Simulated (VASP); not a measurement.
HfVSi, 6 atoms in the cell. Symmetry: P4/nmm, No. 129, tetragonal system. Conventional cell: a = 3.737 Å, b = 3.737 Å, c = 7.300 Å, α = 90.00°, β = 90.00°, γ = 90.00°. Hf (site symmetry 4mm) has 5 Si at 2.77 to 2.88 Å as nearest neighbours. V (site symmetry -4m2) has 4 Si at 2.59 Å and 4 V at 2.64 Å as nearest neighbours. Around Si (site symmetry 4mm) lie 4 V at 2.59 Å and 5 Hf at 2.77 to 2.88 Å. The cell comes from a database or a generator and needn't be the stable form of this composition.

```yaml
Program: VASP 6.6.1
Task: single point
Functional: PBE
Potentials_or_basis: VASP PAW PBE potentials, release 64 (Hf_pv, V_sv, Si)
Cutoff: 520 eV
k_mesh: 10 × 10 × 6
Occupations: gaussian, width 0.1 eV
Spin: no spin polarisation
Dipole_correction: no
Further_INCAR_settings: ALGO = Fast; EDIFF = 1e-07; NBANDS = 36
```

Potentials or basis: VASP PAW PBE potentials, release 64 (Hf_pv, V_sv, Si).

Run with:

```bash
$ cat potpaw_PBE.64/Hf_pv/POTCAR potpaw_PBE.64/V_sv/POTCAR potpaw_PBE.64/Si/POTCAR > POTCAR
$ mpirun -np 1 vasp_std > vasp.out
```

Hardware: 1 thread of Intel(R) Xeon(R) Platinum 8375C CPU @ 2.90GHz (Ice Lake), on a shared host.

Task: Estimate the wall time of this run.

Result: Run time: 5.1 min on 1 thread of Intel(R) Xeon(R) Platinum 8375C CPU @ 2.90GHz (Ice Lake), on a shared host, peak memory 0.39 GiB. Counts: scf iterations 22, k points 84.
